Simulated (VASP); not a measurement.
# Sn5B2Rh6 in VASP: single point with PBEsol

Aim: the single point of Sn5B2Rh6 with PBEsol.

Program: VASP 6.6.1. These are calculated values, not measurements. Logs are shortened: lines on timing, memory, paths and dates and some standing lists are left out, and cuts for length are marked.

**1. The cell of the first run**

The typed cell holds 13 atoms: a = 6.533 Å, b = 6.533 Å, c = 5.560 Å, α = 90.00°, β = 90.00°, γ = 60.00°.

**2. Single point, PBEsol**

Input file INCAR:

```
PREC     = Accurate       # precision mode
ENCUT    = 500            # plane-wave cutoff, eV
EDIFF    = 1E-6           # SCF threshold, eV
ISMEAR   = 0              # smearing method
SIGMA    = 0.0114         # smearing width, eV
LREAL    = False          # projectors in reciprocal space
LASPH    = True           # aspherical terms in the spheres
NELM     = 120            # most SCF steps
ALGO     = Normal         # electronic algorithm
ISIF     = 2              # what is computed and relaxed
LWAVE    = False          # write WAVECAR
LCHARG   = False          # write CHGCAR
GGA      = PS             # functional
NBANDS   = 95             # bands
GGA_COMPAT= False
```

Input file KPOINTS:

```
Automatic mesh
0
Gamma
  5 5 5
```

Input file POSCAR:

```
Sn5B2Rh6
1.0
    3.2663280000      5.6574420000      0.0000000000
   -3.2663280000      5.6574420000      0.0000000000
    0.0000000000      0.0000000000      5.5601410000
B Sn Rh
2 5 6
Direct
    0.0000000000      0.0000000000      0.5000000000
    0.0000000000      0.0000000000      0.0000000000
    0.0000000000      0.5982000000      0.0000000000
    0.5982000000      0.4018000000      0.0000000000
    0.4018000000      0.0000000000      0.0000000000
    0.3333000000      0.3334000000      0.5000000000
    0.6667000000      0.6666000000      0.5000000000
    0.2551000000      0.7449000000      0.2542000000
    0.7449000000      0.0000000000      0.7458000000
    0.0000000000      0.2551000000      0.2542000000
    0.2551000000      0.7449000000      0.7458000000
    0.7449000000      0.0000000000      0.2542000000
    0.0000000000      0.2551000000      0.7458000000
```

Potentials or basis: VASP PAW PBE potentials, release 64 (B, Sn_d, Rh_pv).

Run with:

```console
$ cat potpaw_PBE.64/B/POTCAR potpaw_PBE.64/Sn_d/POTCAR potpaw_PBE.64/Rh_pv/POTCAR > POTCAR
$ mpirun -np 1 vasp_std > vasp.out
```

OUTCAR:

```text
PREC = Accurate
   ENCUT = 500
   EDIFF = 1E-6
   ISMEAR = 0
   LREAL = False
   LASPH = True
   NELM = 120
   ISIF = 2
   GGA = PS

 ion  position               nearest neighbor table
   1  0.000  0.000  0.500-   9 2.16  10 2.16  12 2.16  13 2.16   8 2.16  11 2.16
   2  0.000  0.000  0.000-   9 2.19  10 2.19  12 2.19  13 2.19   8 2.19  11 2.19   3 2.62   5 2.62
                             4 2.62
   3  0.000  0.598  0.000-   2 2.62  10 2.65  13 2.65  11 2.70   8 2.70  12 2.70   9 2.70   6 3.42
                             6 3.42   7 3.42   7 3.42   4 3.45   4 3.45   5 3.45   5 3.45
   4  0.598  0.402  0.000-   2 2.62   8 2.65  11 2.65  10 2.70   9 2.70  12 2.70  13 2.70   7 3.42
                             7 3.42   6 3.42   6 3.42   3 3.45   5 3.45   5 3.45   3 3.45
   5  0.402  0.000  0.000-   2 2.62   9 2.65  12 2.65  11 2.70   8 2.70  10 2.70  13 2.70   6 3.42
                             6 3.42   7 3.42   7 3.42   4 3.45   4 3.45   3 3.45   3 3.45
   6  0.333  0.333  0.500-   8 2.83  11 2.83  10 2.83  13 2.83  12 2.83   9 2.83   3 3.42   3 3.42
                             4 3.42   4 3.42   5 3.42   5 3.42
   7  0.667  0.667  0.500-  10 2.83  13 2.83  11 2.83   8 2.83  12 2.83   9 2.83   4 3.42   4 3.42
                             3 3.42   3 3.42   5 3.42   5 3.42
   8  0.255  0.745  0.254-   1 2.16   2 2.19   4 2.65   3 2.70   5 2.70  11 2.73   6 2.83   7 2.83
                            11 2.83  10 2.89  12 2.89
   9  0.745  0.000  0.746-   1 2.16   2 2.19   5 2.65   4 2.70   3 2.70  12 2.73   7 2.83   6 2.83
                            12 2.83  13 2.89  11 2.89
  10  0.000  0.255  0.254-   1 2.16   2 2.19   3 2.65   4 2.70   5 2.70  13 2.73   7 2.83   6 2.83
                            13 2.83  12 2.89   8 2.89
  11  0.255  0.745  0.746-   1 2.16   2 2.19   4 2.65   3 2.70   5 2.70   8 2.73   6 2.83   7 2.83
                             8 2.83  13 2.89   9 2.89
  12  0.745  0.000  0.254-   1 2.16   2 2.19   5 2.65   4 2.70   3 2.70   9 2.73   7 2.83   6 2.83
                             9 2.83  10 2.89   8 2.89
  13  0.000  0.255  0.746-   1 2.16   2 2.19   3 2.65   4 2.70   5 2.70  10 2.73   7 2.83   6 2.83
                            10 2.83   9 2.89  11 2.89

  LATTYP: Found a hexagonal cell.
 ALAT       =     6.5326524924
 C/A-ratio  =     0.8511306864

  Lattice vectors:

 A1 = (   3.2663280000,  -5.6574420000,   0.0000000000)
 A2 = (   3.2663280000,   5.6574420000,   0.0000000000)
 A3 = (   0.0000000000,   0.0000000000,   5.5601410000)

Analysis of symmetry for initial positions (statically):
=====================================================================
 Subroutine PRICEL returns:
 Original cell was already a primitive cell.

 Routine SETGRP: Setting up the symmetry group for a
 hexagonal supercell.

 Subroutine GETGRP returns: Found  4 space group operations
 (whereof  4 operations were pure point group operations)
 out of a pool of 24 trial point group operations.

The static configuration has the point symmetry C_2v.

Analysis of symmetry for dynamics (positions and initial velocities):
=====================================================================
 Subroutine PRICEL returns:
 Original cell was already a primitive cell.

 Routine SETGRP: Setting up the symmetry group for a
 hexagonal supercell.

 Subroutine GETGRP returns: Found  4 space group operations
 (whereof  4 operations were pure point group operations)
 out of a pool of 24 trial point group operations.

The dynamic configuration has the point symmetry C_2v.

 Subroutine INISYM returns: Found  4 space group operations
 (whereof  4 operations are pure point group operations),
 and found     1 'primitive' translations

----------------------------------------------------------------------------------------

                                     Primitive cell

  volume of cell :     205.4924

  direct lattice vectors                    reciprocal lattice vectors
     3.266328000  5.657442000  0.000000000     0.153077095  0.088379165  0.000000000
    -3.266328000  5.657442000  0.000000000    -0.153077095  0.088379165  0.000000000
     0.000000000  0.000000000  5.560141000     0.000000000  0.000000000  0.179851554

  length of vectors
     6.532652492  6.532652492  5.560141000     0.176758235  0.176758235  0.179851554

  position of ions in fractional coordinates (direct lattice)
     0.000000000  0.000000000  0.500000000
     0.000000000  0.000000000  0.000000000
     0.000000000  0.598200000  0.000000000
[... 41 lines left out ...]

  Length of vectors
     0.035351647  0.035351647  0.035970311

  Shift w.r.t. Gamma in fractional coordinates (k-lattice)
     0.000000000  0.000000000  0.000000000

 Subroutine IBZKPT returns following result:
 ===========================================

 Found     27 irreducible k-points:

 Following reciprocal coordinates:
            Coordinates               Weight
  0.000000  0.000000  0.000000      1.000000
  0.200000 -0.000000  0.000000      4.000000
 -0.000000  0.200000  0.000000      2.000000
  0.400000  0.000000  0.000000      4.000000
  0.000000  0.400000  0.000000      2.000000
  0.400000  0.200000  0.000000      2.000000
[... 16 lines left out ...]
  0.000000  0.400000  0.400000      4.000000
  0.400000  0.200000  0.400000      4.000000
 [... further k-points ...]
   k-points           NKPTS =     27   k-points in BZ     NKDIM =     27   number of bands    NBANDS=     95
   number of dos      NEDOS =    301   number of ions     NIONS =     13
   total plane-waves  NPLWV =  96768
   dimension x,y,z NGX =    48 NGY =   48 NGZ =   42
   dimension x,y,z NGXF=    96 NGYF=   96 NGZF=   84
   ions per type =               2   5   6
   NGX,Y,Z   is equivalent  to a cutoff of  12.22, 12.22, 12.56 a.u.
   NGXF,Y,Z  is equivalent  to a cutoff of  24.43, 24.43, 25.12 a.u.
 SYSTEM =  unknown system
   PREC   = accura    normal or accurate (medium, high low for compatibility)
   ISTART =      0    job   : 0-new  1-cont  2-samecut
   ICHARG =      2    charge: 1-file 2-atom 10-const
   ISPIN  =      1    spin polarized calculation?
   LNONCOLLINEAR =      F non collinear calculations
   LSORBIT =      F    spin-orbit coupling
   LASPH  =      T    aspherical Exc in radial PAW
   ENCUT  =  500.0 eV  36.75 Ry    6.06 a.u.  11.91 11.91 10.14*2*pi/ulx,y,z
   NELM   =    120;   NELMIN=  2; NELMDL= -5     # of ELM steps
   EDIFF  = 0.1E-05   stopping-criterion for ELM
   LREAL  =      F    real-space projection
   EDIFFG = 0.1E-04   stopping-criterion for IOM
   NSW    =      0    number of steps for IOM
   IBRION =     -1    ionic relax: 0-MD 1-quasi-New 2-CG
   NFREE  =      0    steps in history (QN), initial steepest desc. (CG)
   ISIF   =      2    stress and relaxation
   ISYM   =      2    0-nonsym 1-usesym 2-fastsym
   POTIM  = 0.5000    time-step for ionic-motion
   TEBEG  =    0.0;   TEEND  =   0.0 temperature during run
   PSTRESS=    0.0 pullay stress
   NELECT =     166.0000    total number of electrons
   NUPDOWN=      -1.0000    fix difference up-down
   EMIN   =  10.00;   EMAX   =-10.00  energy-range for DOS
   EFERMI =   0.00;   METHOD = LEGACY
   ISMEAR =     0;   SIGMA  =   0.01  broadening in eV -4-tet -1-fermi 0-gaus
   EFERMI_NEDOS =   21; number of points for ismear=-14 and -15
   IALGO  =     38    algorithm
   IMIX   =      4    mixing-type and parameters
     AMIX     =   0.40;   BMIX     =  1.00
     AMIX_MAG =   1.60;   BMIX_MAG =  1.00
  volume/ion in A,a.u.               =      15.81       106.67
  Fermi-wavevector in a.u.,A,eV,Ry     =   1.524681  2.881229 31.628808  2.324652
  Thomas-Fermi vector in A             =   2.632955
   LORBIT       =      0    0 simple, 1 ext, 2 COOP (PROOUT), +10 PAW based schemes
   GGA     = PS    functional components
   LHFCALC =     F    Hartree Fock is set to
   AEXX    =    0.0000 exact exchange contribution
   IVDW    =     0    specifies the selected vdW correction
   LEPSILON=     F    determine dielectric tensor
   LRPA    =     F    only Hartree local field effects (RPA)
 non-spin polarized calculation
 Gauss-broadening in eV      SIGMA  =   0.01
  energy-cutoff  :      500.00
  volume of cell :      205.49
 maximum number of plane-waves:      5236
   NGX = 23   NGY = 23   NGZ = 21

 number of electron     166.0000032 magnetization

 Free energy of the ion-electron system (eV)
  ---------------------------------------------------
  ext. energy  EPLUGINS =         0.00000000
  ---------------------------------------------------
  free energy    TOTEN  =       -90.56220286 eV

  energy without entropy =      -90.56175625  energy(sigma->0) =      -90.56197955

 E-fermi :  10.8434     XC(G=0): -12.5977

 val. band max:       10.8409259691   @ k =   0.2000  -0.0000   0.0000
 cond. band min:      10.8660003575   @ k =  -0.4000   0.2000   0.4000
 fundamental gap:      0.0250743884
 Fermi energy:        10.8434356473

 k-point     1 :       0.0000    0.0000    0.0000
  band No.  band energies     occupation
      1     -35.9072      2.00000
      2     -35.8864      2.00000
      3     -35.8861      2.00000
      4     -35.8727      2.00000
      5     -35.8383      2.00000
      6     -35.7547      2.00000
[... 2341 lines left out ...]
     94      14.9158      0.00000
     95      15.1946      0.00000

 [... further k-points ...]

------------------------ aborting loop because EDIFF is reached ----------------------------------------

  FORCE on cell =-STRESS in cart. coord.  units (eV):
  Direction    XX          YY          ZZ          XY          YZ          ZX
  --------------------------------------------------------------------------------------
  -------------------------------------------------------------------------------------
  Total        2.5790446      2.5782775      0.7286938     -0.0006611      0.0000000      0.0000000
  in kB       20.1082246     20.1022438      5.6814599     -0.0051546      0.0000000      0.0000000
  external PRESSURE =      15.2973095 kB  Pullay stress =       0.0000000 kB

 VOLUME and BASIS-vectors are now :
 -----------------------------------------------------------------------------
  energy-cutoff  :      500.00
  volume of cell :      205.49
      direct lattice vectors                 reciprocal lattice vectors
     3.266328000  5.657442000  0.000000000     0.153077095  0.088379165  0.000000000
    -3.266328000  5.657442000  0.000000000    -0.153077095  0.088379165  0.000000000
     0.000000000  0.000000000  5.560141000     0.000000000  0.000000000  0.179851554

 POSITION                                       TOTAL-FORCE (eV/Angst)
 -----------------------------------------------------------------------------------
      0.00000      0.00000      2.78007        -0.000122     -0.000212     -0.000000
      0.00000      0.00000      0.00000        -0.000222     -0.000384     -0.000000
     -1.95392      3.38428      0.00000         0.055640     -0.097010     -0.000000
      0.64151      5.65744      0.00000        -0.111834     -0.000320     -0.000000
      1.31241      2.27316      0.00000         0.056402      0.097692     -0.000000
     -0.00033      3.77182      2.78007         0.002605     -0.001336     -0.000000
      0.00033      7.54307      2.78007        -0.002460      0.001588     -0.000000
     -1.59985      5.65744      1.41339        -0.220010      0.000269     -0.066997
      2.43309      4.21423      4.14675         0.109767      0.190122      0.066661
     -0.83324      1.44321      1.41339         0.110238     -0.190399     -0.066997
     -1.59985      5.65744      4.14675        -0.220010      0.000269      0.066997
      2.43309      4.21423      1.41339         0.109767      0.190122     -0.066661
     -0.83324      1.44321      4.14675         0.110238     -0.190399      0.066997
 -----------------------------------------------------------------------------------
    total drift:                               -0.000020      0.000006     -0.000000

  FREE ENERGIE OF THE ION-ELECTRON SYSTEM (eV)
  ---------------------------------------------------
  free  energy   TOTEN  =       -90.5622028565 eV

  energy  without entropy=      -90.5617562474  energy(sigma->0) =      -90.56197955
```

Run time: 10 min. Hardware: 1 thread of Intel Xeon Platinum 8259CL at 2.50GHz (Skylake/Cascade Lake), shared host; peak memory 0.53 GiB.

Results:

```
Free energy            : -90.5622 eV
Pressure               : 1.5 GPa
Largest force          : 0.230 eV/Å
Band gap on the k mesh : zero (bands 83 and 84 overlap by 0.69 eV)
```

Forces in eV/Å, atoms in the order of the input:
```
B    0.000  0.000  0.000
B    0.000  0.000  0.000
Sn   0.056 -0.097  0.000
Sn  -0.112  0.000  0.000
Sn   0.056  0.098  0.000
Sn   0.003 -0.001  0.000
Sn  -0.002  0.002  0.000
Rh  -0.220  0.000 -0.067
Rh   0.110  0.190  0.067
Rh   0.110 -0.190 -0.067
Rh  -0.220  0.000  0.067
Rh   0.110  0.190 -0.067
Rh   0.110 -0.190  0.067
```

Stress tensor (GPa, compression positive):
```
2.01 0.00 0.00
0.00 2.01 0.00
0.00 0.00 0.57
```

Caveat: the PAW data sets were made with another functional, which shifts forces and pressure a little; spin-orbit coupling is left out, which moves the levels of the heavy elements.

The gap in the log of VASP goes by the Fermi energy; the results here count the filled bands.